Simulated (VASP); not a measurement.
# ScPd (Pm-3m) in VASP: further runs

Runs on ScPd. Level: r2SCAN. Tasks: single point.

All numbers are computed with VASP 6.6.1; they aren't measurements. Logs are shortened: lines on timing, memory, paths and dates and some standing lists are left out, and cuts for length are marked.

## Step 1: The cell of the first run

The structure is cubic, space group Pm-3m (No. 221). Conventional cell: a = 3.253 Å, b = 3.253 Å, c = 3.253 Å, α = 90.00°, β = 90.00°, γ = 90.00°. Sc (site symmetry m-3m) has 8 Pd at 2.82 Å and 6 Sc at 3.25 Å within 3.7 Å. Pd (site symmetry m-3m) has 8 Sc at 2.82 Å and 6 Pd at 3.25 Å within 3.7 Å.

## Step 2: Single point, r2SCAN

POSCAR reads:

```
ScPd
1.0
    3.2534300100      0.0000000000      0.0000000000
    0.0000000000      3.2534300100      0.0000000000
    0.0000000000      0.0000000000      3.2534300100
Sc Pd
1 1
Direct
    0.5000000000      0.5000000000      0.5000000000
    0.0000000000      0.0000000000      0.0000000000
```

INCAR.step1 reads:

```
PREC = Accurate
ENCUT = 690
ISMEAR = -1
SIGMA = 0.1
LREAL = F
LASPH = T
NELM = 120
NBANDS = 22
GGA = PE
ALGO = Normal
EDIFF = 1E-5
LWAVE = T
LCHARG = F
GGA_COMPAT = F
```

INCAR.step2 reads:

```
PREC = Accurate
ENCUT = 690
EDIFF = 1E-6
ISMEAR = -1
SIGMA = 0.1
LREAL = F
LASPH = T
NELM = 120
ALGO = Normal
ISIF = 2
LWAVE = F
LCHARG = T
METAGGA = R2SCAN
LMIXTAU = T
LELF = T
LVHAR = T
NBANDS = 22
ISTART = 1
GGA_COMPAT = F
```

KPOINTS reads:

```
Automatic mesh
0
Gamma
  10 10 10
```

Potentials or basis: VASP PAW PBE potentials, release 64 (Sc_sv, Pd_sv_GW).

Launch:

```sh
$ cat potpaw_PBE.64/Sc_sv/POTCAR potpaw_PBE.64/Pd_sv_GW/POTCAR > POTCAR
$ cp INCAR.step1 INCAR
$ mpirun -np 1 vasp_std > vasp.out
$ cp INCAR.step2 INCAR
$ mpirun -np 1 vasp_std > vasp.out
```

OUTCAR:

```text
PREC = Accurate
   ENCUT = 690
   EDIFF = 1E-6
   ISMEAR = -1
   LREAL = F
   LASPH = T
   NELM = 120
   ISIF = 2
   METAGGA = R2SCAN
   ISTART = 1

 ion  position               nearest neighbor table
   1  0.500  0.500  0.500-   2 2.82   2 2.82   2 2.82   2 2.82   2 2.82   2 2.82   2 2.82   2 2.82

   2  0.000  0.000  0.000-   1 2.82   1 2.82   1 2.82   1 2.82   1 2.82   1 2.82   1 2.82   1 2.82

  LATTYP: Found a simple cubic cell.
 ALAT       =     3.2534300100

  Lattice vectors:

 A1 = (   3.2534300100,   0.0000000000,   0.0000000000)
 A2 = (   0.0000000000,   3.2534300100,   0.0000000000)
 A3 = (   0.0000000000,   0.0000000000,   3.2534300100)

Analysis of symmetry for initial positions (statically):
=====================================================================
 Subroutine PRICEL returns:
 Original cell was already a primitive cell.

 Routine SETGRP: Setting up the symmetry group for a
 simple cubic supercell.

 Subroutine GETGRP returns: Found 48 space group operations
 (whereof 48 operations were pure point group operations)
 out of a pool of 48 trial point group operations.

The static configuration has the point symmetry O_h .

Analysis of symmetry for dynamics (positions and initial velocities):
=====================================================================
 Subroutine PRICEL returns:
 Original cell was already a primitive cell.

 Routine SETGRP: Setting up the symmetry group for a
 simple cubic supercell.

 Subroutine GETGRP returns: Found 48 space group operations
 (whereof 48 operations were pure point group operations)
 out of a pool of 48 trial point group operations.

The dynamic configuration has the point symmetry O_h .

 Subroutine INISYM returns: Found 48 space group operations
 (whereof 48 operations are pure point group operations),
 and found     1 'primitive' translations

----------------------------------------------------------------------------------------

                                     Primitive cell

  volume of cell :      34.4369

  direct lattice vectors                    reciprocal lattice vectors
     3.253430010  0.000000000  0.000000000     0.307367915  0.000000000  0.000000000
     0.000000000  3.253430010  0.000000000     0.000000000  0.307367915  0.000000000
     0.000000000  0.000000000  3.253430010     0.000000000  0.000000000  0.307367915

  length of vectors
     3.253430010  3.253430010  3.253430010     0.307367915  0.307367915  0.307367915

  position of ions in fractional coordinates (direct lattice)
     0.500000000  0.500000000  0.500000000
     0.000000000  0.000000000  0.000000000

  ion indices of the primitive-cell ions
   primitive index   ion index
                 1           1
                 2           2

----------------------------------------------------------------------------------------

 KPOINTS: Automatic mesh

Automatic generation of k-mesh.
 Grid dimensions read from file:
 generate k-points for:   10   10   10

 Generating k-lattice:

  Cartesian coordinates                     Fractional coordinates (reciprocal lattice)
     0.030736792  0.000000000  0.000000000     0.100000000  0.000000000  0.000000000
     0.000000000  0.030736792  0.000000000     0.000000000  0.100000000  0.000000000
     0.000000000  0.000000000  0.030736792     0.000000000  0.000000000  0.100000000

  Length of vectors
     0.030736792  0.030736792  0.030736792

  Shift w.r.t. Gamma in fractional coordinates (k-lattice)
     0.000000000  0.000000000  0.000000000

 Subroutine IBZKPT returns following result:
 ===========================================

 Found     56 irreducible k-points:

 Following reciprocal coordinates:
            Coordinates               Weight
  0.000000  0.000000  0.000000      1.000000
  0.100000  0.000000  0.000000      6.000000
  0.200000  0.000000  0.000000      6.000000
  0.300000  0.000000  0.000000      6.000000
  0.400000  0.000000  0.000000      6.000000
  0.500000  0.000000  0.000000      3.000000
[... 16 lines left out ...]
  0.200000  0.100000  0.100000     24.000000
  0.300000  0.100000  0.100000     24.000000
 [... further k-points ...]
   k-points           NKPTS =     56   k-points in BZ     NKDIM =     56   number of bands    NBANDS=     22
   number of dos      NEDOS =    301   number of ions     NIONS =      2
   total plane-waves  NPLWV =  21952
   dimension x,y,z NGX =    28 NGY =   28 NGZ =   28
   dimension x,y,z NGXF=    56 NGYF=   56 NGZF=   56
   ions per type =               1   1
   NGX,Y,Z   is equivalent  to a cutoff of  14.31, 14.31, 14.31 a.u.
   NGXF,Y,Z  is equivalent  to a cutoff of  28.62, 28.62, 28.62 a.u.
 SYSTEM =  unknown system
   PREC   = accura    normal or accurate (medium, high low for compatibility)
   ISTART =      1    job   : 0-new  1-cont  2-samecut
   ICHARG =      0    charge: 1-file 2-atom 10-const
   ISPIN  =      1    spin polarized calculation?
   LNONCOLLINEAR =      F non collinear calculations
   LSORBIT =      F    spin-orbit coupling
   LASPH  =      T    aspherical Exc in radial PAW
   ENCUT  =  690.0 eV  50.71 Ry    7.12 a.u.   6.97  6.97  6.97*2*pi/ulx,y,z
   NELM   =    120;   NELMIN=  2; NELMDL=  0     # of ELM steps
   EDIFF  = 0.1E-05   stopping-criterion for ELM
   LREAL  =      F    real-space projection
   EDIFFG = 0.1E-04   stopping-criterion for IOM
   NSW    =      0    number of steps for IOM
   IBRION =     -1    ionic relax: 0-MD 1-quasi-New 2-CG
   NFREE  =      0    steps in history (QN), initial steepest desc. (CG)
   ISIF   =      2    stress and relaxation
   ISYM   =      2    0-nonsym 1-usesym 2-fastsym
   POTIM  = 0.5000    time-step for ionic-motion
   TEBEG  =    0.0;   TEEND  =   0.0 temperature during run
   PSTRESS=    0.0 pullay stress
   NELECT =      29.0000    total number of electrons
   NUPDOWN=      -1.0000    fix difference up-down
   EMIN   =  10.00;   EMAX   =-10.00  energy-range for DOS
   EFERMI =   0.00;   METHOD = LEGACY
   ISMEAR =    -1;   SIGMA  =   0.10  broadening in eV -4-tet -1-fermi 0-gaus
   EFERMI_NEDOS =   21; number of points for ismear=-14 and -15
   IALGO  =     38    algorithm
   IMIX   =      4    mixing-type and parameters
     AMIX     =   0.40;   BMIX     =  1.00
     AMIX_MAG =   1.60;   BMIX_MAG =  1.00
  volume/ion in A,a.u.               =      17.22       116.20
  Fermi-wavevector in a.u.,A,eV,Ry     =   1.545964  2.921448 32.517986  2.390005
  Thomas-Fermi vector in A             =   2.651268
   LORBIT       =      0    0 simple, 1 ext, 2 COOP (PROOUT), +10 PAW based schemes
   METAGGA = R2SCAN    functional components
   LHFCALC =     F    Hartree Fock is set to
   AEXX    =    0.0000 exact exchange contribution
   IVDW    =     0    specifies the selected vdW correction
   LEPSILON=     F    determine dielectric tensor
   LRPA    =     F    only Hartree local field effects (RPA)
 non-spin polarized calculation
  energy-cutoff  :      690.00
  volume of cell :       34.44
 maximum number of plane-waves:      1452
 NGX is ok and might be reduce to    28
   NGX = 13   NGY = 13   NGZ = 13

 number of electron      28.9999992 magnetization

 Free energy of the ion-electron system (eV)
  ---------------------------------------------------
  ext. energy  EPLUGINS =         0.00000000
  ---------------------------------------------------
  free energy    TOTEN  =       -34.67335295 eV

  energy without entropy =      -34.61983276  energy(sigma->0) =      -34.64659286

 E-fermi :   7.2484     XC(G=0): -12.9088

 val. band max:        7.2407567737   @ k =   0.4000   0.4000   0.3000
 cond. band min:       7.2635292233   @ k =   0.4000   0.3000   0.3000
 fundamental gap:      0.0227724495
 Fermi energy:         7.2483516485

 k-point     1 :       0.0000    0.0000    0.0000
  band No.  band energies     occupation
      1     -80.2905      2.00000
      2     -45.1646      2.00000
      3     -45.1646      2.00000
      4     -45.1646      2.00000
      5     -44.7592      2.00000
      6     -22.3133      2.00000
[... 14 lines left out ...]
     21      15.3326      0.00000
     22      15.3326      0.00000

 k-point     2 :       0.1000    0.0000    0.0000
  band No.  band energies     occupation
      1     -80.2903      2.00000
      2     -45.1739      2.00000
      3     -45.1643      2.00000
      4     -45.1643      2.00000
      5     -44.7511      2.00000
      6     -22.3372      2.00000
[... 14 lines left out ...]
     21      15.8576      0.00000
     22      15.8576      0.00000

 k-point     3 :       0.2000    0.0000    0.0000
  band No.  band energies     occupation
      1     -80.2898      2.00000
      2     -45.1970      2.00000
      3     -45.1634      2.00000
      4     -45.1634      2.00000
      5     -44.7314      2.00000
      6     -22.3994      2.00000
[... 14 lines left out ...]
     21      17.1359      0.00000
     22      17.1359      0.00000

 k-point     4 :       0.3000    0.0000    0.0000
  band No.  band energies     occupation
      1     -80.2892      2.00000
      2     -45.2233      2.00000
      3     -45.1624      2.00000
      4     -45.1624      2.00000
      5     -44.7091      2.00000
      6     -22.4754      2.00000
[... 14 lines left out ...]
     21      18.7982      0.00000
     22      18.7982      0.00000

 k-point     5 :       0.4000    0.0000    0.0000
  band No.  band energies     occupation
      1     -80.2887      2.00000
      2     -45.2432      2.00000
      3     -45.1616      2.00000
      4     -45.1616      2.00000
      5     -44.6924      2.00000
      6     -22.5362      2.00000
[... 417 lines left out ...]
 k-point    22 :       0.1000    0.1000    0.1000
  band No.  band energies     occupation
      1     -80.2899      2.00000
      2     -45.1813      2.00000
      3     -45.1675      2.00000
      4     -45.1675      2.00000
      5     -44.7386      2.00000
      6     -22.3389      2.00000
[... 14 lines left out ...]
     21      15.3736      0.00000
     22      15.7592      0.00000

 k-point    23 :       0.2000    0.1000    0.1000
  band No.  band energies     occupation
      1     -80.2895      2.00000
      2     -45.1969      2.00000
      3     -45.1689      2.00000
      4     -45.1667      2.00000
      5     -44.7244      2.00000
      6     -22.3952      2.00000
[... 14 lines left out ...]
     21      16.5405      0.00000
     22      16.5524      0.00000

 k-point    24 :       0.3000    0.1000    0.1000
  band No.  band energies     occupation
      1     -80.2889      2.00000
      2     -45.2183      2.00000
      3     -45.1672      2.00000
      4     -45.1656      2.00000
      5     -44.7081      2.00000
      6     -22.4691      2.00000
[... 14 lines left out ...]
     21      17.7304      0.00000
     22      17.9608      0.00000

 [... further k-points ...]
[... 5 lines left out ...]
  --------------------------------------------------------------------------------------
  -------------------------------------------------------------------------------------
  Total        1.2182732      1.2182732      1.2182732     -0.0000000     -0.0000000     -0.0000000
  in kB       56.6801342     56.6801342     56.6801342     -0.0000000     -0.0000000     -0.0000000
  external PRESSURE =      56.6801342 kB  Pullay stress =       0.0000000 kB

 VOLUME and BASIS-vectors are now :
 -----------------------------------------------------------------------------
  energy-cutoff  :      690.00
  volume of cell :       34.44
      direct lattice vectors                 reciprocal lattice vectors
     3.253430010  0.000000000  0.000000000     0.307367915  0.000000000  0.000000000
     0.000000000  3.253430010  0.000000000     0.000000000  0.307367915  0.000000000
     0.000000000  0.000000000  3.253430010     0.000000000  0.000000000  0.307367915

 POSITION                                       TOTAL-FORCE (eV/Angst)
 -----------------------------------------------------------------------------------
      1.62672      1.62672      1.62672         0.000000      0.000000      0.000000
      0.00000      0.00000      0.00000         0.000000      0.000000      0.000000
 -----------------------------------------------------------------------------------
    total drift:                               -0.000000      0.000000      0.000000

  FREE ENERGIE OF THE ION-ELECTRON SYSTEM (eV)
  ---------------------------------------------------
  free  energy   TOTEN  =       -34.6733529544 eV

  energy  without entropy=      -34.6198327585  energy(sigma->0) =      -34.64659286
```

Run time: 2.8 min. Hardware: 1 thread of Intel Xeon Platinum 8259CL at 2.50GHz (Skylake/Cascade Lake), shared host; peak memory 0.23 GiB.

What came out:

* Free energy: -34.6734 eV
* Pressure: 5.7 GPa
* Band gap on the k mesh: zero (an odd number of electrons rules out a gap without spin polarisation)

Levels at points of the mesh, in eV from the Fermi level:
| k point | band 10 | band 11 | band 12 | band 13 | band 14 | band 15 | band 16 | band 17 | band 18 | band 19 |
| --- | --- | --- | --- | --- | --- | --- | --- | --- | --- | --- |
| (0.00, 0.00, 0.00) | -5.19 | -5.19 | -3.19 | -3.19 | -3.19 | 1.34 | 1.34 | 3.51 | 3.51 | 3.51 |
| (0.50, 0.00, 0.00) | -4.43 | -3.52 | -3.52 | -3.22 | -2.90 | -0.82 | 0.11 | 1.43 | 1.43 | 2.98 |
| (0.50, 0.50, 0.00) | -5.12 | -4.04 | -4.04 | -2.21 | -0.61 | 0.55 | 0.55 | 1.85 | 3.32 | 3.32 |
| (0.50, 0.50, 0.50) | -4.42 | -4.42 | -2.17 | -2.17 | -1.30 | -1.30 | -1.30 | 3.99 | 3.99 | 6.15 |

Caveat: the cell stands under pressure; the PAW data sets were made with another functional, which shifts forces and pressure a little.

(Part 1 of 2 ends here.)

The gap in the log of VASP goes by the Fermi energy; the results here count the filled bands.